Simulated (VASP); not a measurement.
# W (Im-3m) in VASP: notebook

The runs below take W through single point, with PBEsol.

All numbers are computed with VASP 6.6.1; they aren't measurements. Logs are shortened: lines on timing, memory, paths and dates and some standing lists are left out, and cuts for length are marked.

## Step 1: The crystal as given

Symmetry: Im-3m, No. 229, cubic system. Conventional cell: a = 3.195 Å, b = 3.195 Å, c = 3.195 Å, α = 90.00°, β = 90.00°, γ = 90.00°. Around W (site symmetry m-3m) lie 8 W at 2.77 Å.

## Step 2: Single point, PBEsol

Input file INCAR:

```
SYSTEM = W
PREC = Accurate
ENCUT = 520
EDIFF = 1E-6
ISMEAR = 0
SIGMA = 0.15
LREAL = .FALSE.
LASPH = .TRUE.
NELM = 100
ALGO = Normal
ISIF = 2
LWAVE = .FALSE.
LCHARG = .TRUE.
GGA = PS
LELF = .TRUE.
LVHAR = .TRUE.
NBANDS = 13
```

Input file KPOINTS:

```
Automatic mesh
0
G
  20 20 20
  0 0 0
```

Input file POSCAR:

```
W
1.0
   -1.5973000000      1.5973000000      1.5973000000
    1.5973000000     -1.5973000000      1.5973000000
    1.5973000000      1.5973000000     -1.5973000000
W
1
Direct
    0.0000000000      0.0000000000      0.0000000000
```

Potentials or basis: VASP PAW PBE potentials, release 64 (W_sv).

Command:

```sh
cat potpaw_PBE.64/W_sv/POTCAR > POTCAR
mpirun -np 1 vasp_std > vasp.out
```

OUTCAR:

```text
SYSTEM = W
   PREC = Accurate
   ENCUT = 520
   EDIFF = 1E-6
   ISMEAR = 0
   LREAL = .FALSE.
   LASPH = .TRUE.
   NELM = 100
   ISIF = 2
   GGA = PS

 ion  position               nearest neighbor table
   1  0.000  0.000  0.000-

  LATTYP: Found a body centered cubic cell.
 ALAT       =     3.1946000000

  Lattice vectors:

 A1 = (  -1.5973000000,   1.5973000000,   1.5973000000)
 A2 = (   1.5973000000,  -1.5973000000,   1.5973000000)
 A3 = (   1.5973000000,   1.5973000000,  -1.5973000000)

Analysis of symmetry for initial positions (statically):
=====================================================================
 Subroutine PRICEL returns:
 Original cell was already a primitive cell.

 Routine SETGRP: Setting up the symmetry group for a
 body centered cubic supercell.

 Subroutine GETGRP returns: Found 48 space group operations
 (whereof 48 operations were pure point group operations)
 out of a pool of 48 trial point group operations.

The static configuration has the point symmetry O_h .

Analysis of symmetry for dynamics (positions and initial velocities):
=====================================================================
 Subroutine PRICEL returns:
 Original cell was already a primitive cell.

 Routine SETGRP: Setting up the symmetry group for a
 body centered cubic supercell.

 Subroutine GETGRP returns: Found 48 space group operations
 (whereof 48 operations were pure point group operations)
 out of a pool of 48 trial point group operations.

The dynamic configuration has the point symmetry O_h .

 Subroutine INISYM returns: Found 48 space group operations
 (whereof 48 operations are pure point group operations),
 and found     1 'primitive' translations

----------------------------------------------------------------------------------------

                                     Primitive cell

  volume of cell :      16.3012

  direct lattice vectors                    reciprocal lattice vectors
    -1.597300000  1.597300000  1.597300000     0.000000000  0.313028235  0.313028235
     1.597300000 -1.597300000  1.597300000     0.313028235  0.000000000  0.313028235
     1.597300000  1.597300000 -1.597300000     0.313028235  0.313028235  0.000000000

  length of vectors
     2.766604755  2.766604755  2.766604755     0.442688776  0.442688776  0.442688776

  position of ions in fractional coordinates (direct lattice)
     0.000000000  0.000000000  0.000000000

  ion indices of the primitive-cell ions
   primitive index   ion index
                 1           1

----------------------------------------------------------------------------------------

 KPOINTS: Automatic mesh

Automatic generation of k-mesh.
 Grid dimensions read from file:
 generate k-points for:   20   20   20

 Generating k-lattice:

  Cartesian coordinates                     Fractional coordinates (reciprocal lattice)
     0.000000000  0.015651412  0.015651412     0.050000000  0.000000000  0.000000000
     0.015651412  0.000000000  0.015651412     0.000000000  0.050000000  0.000000000
     0.015651412  0.015651412  0.000000000     0.000000000  0.000000000  0.050000000

  Length of vectors
     0.022134439  0.022134439  0.022134439

  Shift w.r.t. Gamma in fractional coordinates (k-lattice)
     0.000000000  0.000000000  0.000000000

 Subroutine IBZKPT returns following result:
 ===========================================

 Found    256 irreducible k-points:

 Following reciprocal coordinates:
            Coordinates               Weight
  0.000000  0.000000  0.000000      1.000000
  0.050000  0.000000  0.000000     12.000000
  0.100000  0.000000  0.000000     12.000000
  0.150000  0.000000  0.000000     12.000000
  0.200000  0.000000  0.000000     12.000000
  0.250000  0.000000  0.000000     12.000000
[... 16 lines left out ...]
  0.200000  0.100000  0.000000     48.000000
  0.250000  0.100000  0.000000     48.000000
 [... further k-points ...]
   k-points           NKPTS =    256   k-points in BZ     NKDIM =    256   number of bands    NBANDS=     13
   number of dos      NEDOS =    301   number of ions     NIONS =      1
   total plane-waves  NPLWV =  13824
   dimension x,y,z NGX =    24 NGY =   24 NGZ =   24
   dimension x,y,z NGXF=    48 NGYF=   48 NGZF=   48
   ions per type =               1
   NGX,Y,Z   is equivalent  to a cutoff of  14.42, 14.42, 14.42 a.u.
   NGXF,Y,Z  is equivalent  to a cutoff of  28.84, 28.84, 28.84 a.u.
 SYSTEM =  W
   PREC   = accura    normal or accurate (medium, high low for compatibility)
   ISTART =      0    job   : 0-new  1-cont  2-samecut
   ICHARG =      2    charge: 1-file 2-atom 10-const
   ISPIN  =      1    spin polarized calculation?
   LNONCOLLINEAR =      F non collinear calculations
   LSORBIT =      F    spin-orbit coupling
   LASPH  =      T    aspherical Exc in radial PAW
   ENCUT  =  520.0 eV  38.22 Ry    6.18 a.u.   5.14  5.14  5.14*2*pi/ulx,y,z
   NELM   =    100;   NELMIN=  2; NELMDL= -5     # of ELM steps
   EDIFF  = 0.1E-05   stopping-criterion for ELM
   LREAL  =      F    real-space projection
   EDIFFG = 0.1E-04   stopping-criterion for IOM
   NSW    =      0    number of steps for IOM
   IBRION =     -1    ionic relax: 0-MD 1-quasi-New 2-CG
   NFREE  =      0    steps in history (QN), initial steepest desc. (CG)
   ISIF   =      2    stress and relaxation
   ISYM   =      2    0-nonsym 1-usesym 2-fastsym
   POTIM  = 0.5000    time-step for ionic-motion
   TEBEG  =    0.0;   TEEND  =   0.0 temperature during run
   PSTRESS=    0.0 pullay stress
   NELECT =      14.0000    total number of electrons
   NUPDOWN=      -1.0000    fix difference up-down
   EMIN   =  10.00;   EMAX   =-10.00  energy-range for DOS
   EFERMI =   0.00;   METHOD = LEGACY
   ISMEAR =     0;   SIGMA  =   0.15  broadening in eV -4-tet -1-fermi 0-gaus
   EFERMI_NEDOS =   21; number of points for ismear=-14 and -15
   IALGO  =     38    algorithm
   IMIX   =      4    mixing-type and parameters
     AMIX     =   0.40;   BMIX     =  1.00
     AMIX_MAG =   1.60;   BMIX_MAG =  1.00
  volume/ion in A,a.u.               =      16.30       110.01
  Fermi-wavevector in a.u.,A,eV,Ry     =   1.556125  2.940649 32.946829  2.421524
  Thomas-Fermi vector in A             =   2.659966
   LORBIT       =      0    0 simple, 1 ext, 2 COOP (PROOUT), +10 PAW based schemes
   GGA     = PS    functional components
   LHFCALC =     F    Hartree Fock is set to
   AEXX    =    0.0000 exact exchange contribution
   IVDW    =     0    specifies the selected vdW correction
   LEPSILON=     F    determine dielectric tensor
   LRPA    =     F    only Hartree local field effects (RPA)
 non-spin polarized calculation
 Gauss-broadening in eV      SIGMA  =   0.15
  energy-cutoff  :      520.00
  volume of cell :       16.30
 maximum number of plane-waves:       466
 NGX is ok and might be reduce to    24
   NGX = 11   NGY = 11   NGZ = 11

 number of electron      14.0000002 magnetization

 Free energy of the ion-electron system (eV)
  ---------------------------------------------------
  ext. energy  EPLUGINS =         0.00000000
  ---------------------------------------------------
  free energy    TOTEN  =       -13.79073815 eV

  energy without entropy =      -13.78705753  energy(sigma->0) =      -13.78889784

 E-fermi :  10.9115     XC(G=0): -13.6038

 val. band max:       10.8962477389   @ k =  -0.1500   0.2000   0.1000
 cond. band min:      10.9118581926   @ k =  -0.2500   0.3500   0.1500
 fundamental gap:      0.0156104536
 Fermi energy:        10.9115231205

 k-point     1 :       0.0000    0.0000    0.0000
  band No.  band energies     occupation
      1     -63.3134      2.00000
      2     -26.9101      2.00000
      3     -26.9101      2.00000
      4     -26.9101      2.00000
      5       1.3785      2.00000
      6       9.6848      2.00000
      7       9.6848      2.00000
      8       9.6848      2.00000
      9      13.0424      0.00000
     10      13.0424      0.00000
     11      25.3533      0.00000
     12      25.3533      0.00000
     13      25.3533      0.00000

 k-point     2 :       0.0500    0.0000    0.0000
  band No.  band energies     occupation
      1     -63.3105      2.00000
      2     -26.9412      2.00000
      3     -26.9199      2.00000
      4     -26.9102      2.00000
      5       1.4963      2.00000
      6       9.6135      2.00000
      7       9.6697      2.00000
      8       9.7977      2.00000
      9      12.9272      0.00000
     10      13.0433      0.00000
     11      25.4538      0.00000
     12      25.5537      0.00000
     13      25.6394      0.00000

 k-point     3 :       0.1000    0.0000    0.0000
  band No.  band energies     occupation
      1     -63.3022      2.00000
      2     -27.0308      2.00000
      3     -26.9481      2.00000
      4     -26.9106      2.00000
      5       1.8396      2.00000
      6       9.4132      2.00000
      7       9.6063      2.00000
      8      10.1336      2.00000
      9      12.6624      0.00000
     10      13.0505      0.00000
     11      25.7148      0.00000
     12      26.1402      0.00000
     13      26.3926      0.00000
[... 305 lines left out ...]
 k-point    23 :       0.2000    0.1000    0.0000
  band No.  band energies     occupation
      1     -63.2485      2.00000
      2     -27.5560      2.00000
      3     -27.1092      2.00000
      4     -26.9526      2.00000
      5       4.0442      2.00000
      6       8.4278      2.00000
      7       8.7646      2.00000
      8      12.1328      0.00000
      9      12.8422      0.00000
     10      13.5027      0.00000
     11      25.7465      0.00000
     12      27.0372      0.00000
     13      29.1620      0.00000

 k-point    24 :       0.2500    0.1000    0.0000
  band No.  band energies     occupation
      1     -63.2310      2.00000
      2     -27.7135      2.00000
      3     -27.1775      2.00000
      4     -26.9553      2.00000
      5       4.6428      2.00000
      6       8.1142      2.00000
      7       8.7925      2.00000
      8      12.3328      0.00000
      9      13.6221      0.00000
     10      13.9345      0.00000
     11      24.6465      0.00000
     12      26.0237      0.00000
     13      30.3106      0.00000

 [... further k-points ...]
[... 5 lines left out ...]
  --------------------------------------------------------------------------------------
  -------------------------------------------------------------------------------------
  Total       -1.1167299     -1.1167299     -1.1167299     -0.0000000     -0.0000000      0.0000000
  in kB     -109.7587815   -109.7587815   -109.7587815     -0.0000000     -0.0000000      0.0000000
  external PRESSURE =    -109.7587815 kB  Pullay stress =       0.0000000 kB

 VOLUME and BASIS-vectors are now :
 -----------------------------------------------------------------------------
  energy-cutoff  :      520.00
  volume of cell :       16.30
      direct lattice vectors                 reciprocal lattice vectors
    -1.597300000  1.597300000  1.597300000     0.000000000  0.313028235  0.313028235
     1.597300000 -1.597300000  1.597300000     0.313028235  0.000000000  0.313028235
     1.597300000  1.597300000 -1.597300000     0.313028235  0.313028235  0.000000000

 POSITION                                       TOTAL-FORCE (eV/Angst)
 -----------------------------------------------------------------------------------
      0.00000      0.00000      0.00000         0.000000      0.000000     -0.000000
 -----------------------------------------------------------------------------------
    total drift:                               -0.000000      0.000000      0.000000

  FREE ENERGIE OF THE ION-ELECTRON SYSTEM (eV)
  ---------------------------------------------------
  free  energy   TOTEN  =       -13.7907381540 eV

  energy  without entropy=      -13.7870575267  energy(sigma->0) =      -13.78889784
```

It took 35 s on 1 thread of Intel Xeon Platinum 8259CL at 2.50GHz (Skylake/Cascade Lake), shared host; peak memory 0.18 GiB.

What came out:

```yaml
Free_energy: -13.7907 eV
Pressure: -11.0 GPa
Band_gap_on_the_k_mesh: none (metal or under the smearing width)
```

Levels at points of the mesh, in eV from the Fermi level:
| k point | band 4 | band 5 | band 6 | band 7 | band 8 | band 9 | band 10 | band 11 |
| --- | --- | --- | --- | --- | --- | --- | --- | --- |
| (0.00, 0.00, 0.00) | -37.82 | -9.53 | -1.23 | -1.23 | -1.23 | 2.13 | 2.13 | 14.44 |
| (0.50, 0.00, 0.00) | -37.83 | -6.15 | -3.48 | 0.57 | 2.01 | 2.96 | 5.88 | 10.58 |
| (0.50, 0.50, 0.50) | -38.65 | -5.67 | -5.67 | 4.94 | 4.94 | 4.94 | 7.99 | 7.99 |

Caveat: the PAW data sets were made with another functional, which shifts forces and pressure a little; the cell was measured hot, at 2171 K. The run has no spin-orbit coupling, so splittings on W are missing.

(Continued in part 2 of 2.)
